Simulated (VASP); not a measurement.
BaPb3, 4 atoms in the cell. It takes space group Pm-3m (No. 221, cubic). Conventional cell: a = 5.124 Å, b = 5.124 Å, c = 5.124 Å, α = 90.00°, β = 90.00°, γ = 90.00°. Around Ba (site symmetry m-3m) lie 12 Pb at 3.62 Å. Around Pb (site symmetry 4/mmm) lie 4 Ba at 3.62 Å and 8 Pb at 3.62 Å. The cell comes from a database or a generator and needn't be the stable form of this composition.

| Quantity | Value |
| --- | --- |
| Program | VASP 6.6.1 |
| Task | single point |
| Functional | PBE |
| Potentials or basis | VASP PAW PBE potentials, release 64 (Ba_sv, Pb_d) |
| Cutoff | 520 eV |
| k mesh | 6 × 6 × 6 |
| Occupations | gaussian, width 0.025 eV |
| Spin | no spin polarisation |
| Dipole correction | no |
| Further INCAR settings | ALGO = Fast; EDIFF = 1e-06; NBANDS = 34 |

Potentials or basis: VASP PAW PBE potentials, release 64 (Ba_sv, Pb_d).

Launch:

```bash
$ cat potpaw_PBE.64/Ba_sv/POTCAR potpaw_PBE.64/Pb_d/POTCAR > POTCAR
$ mpirun -np 1 vasp_std > vasp.out
```

Hardware: 1 thread of AMD EPYC 7R13 Processor (Zen 3) (shared host).

Problem. Estimate the wall time of this run.

Solution. Wall time 88 s on 1 thread of AMD EPYC 7R13 Processor (Zen 3) (shared host), peak memory 0.25 GiB. Counts: scf iterations 17, k points 20.
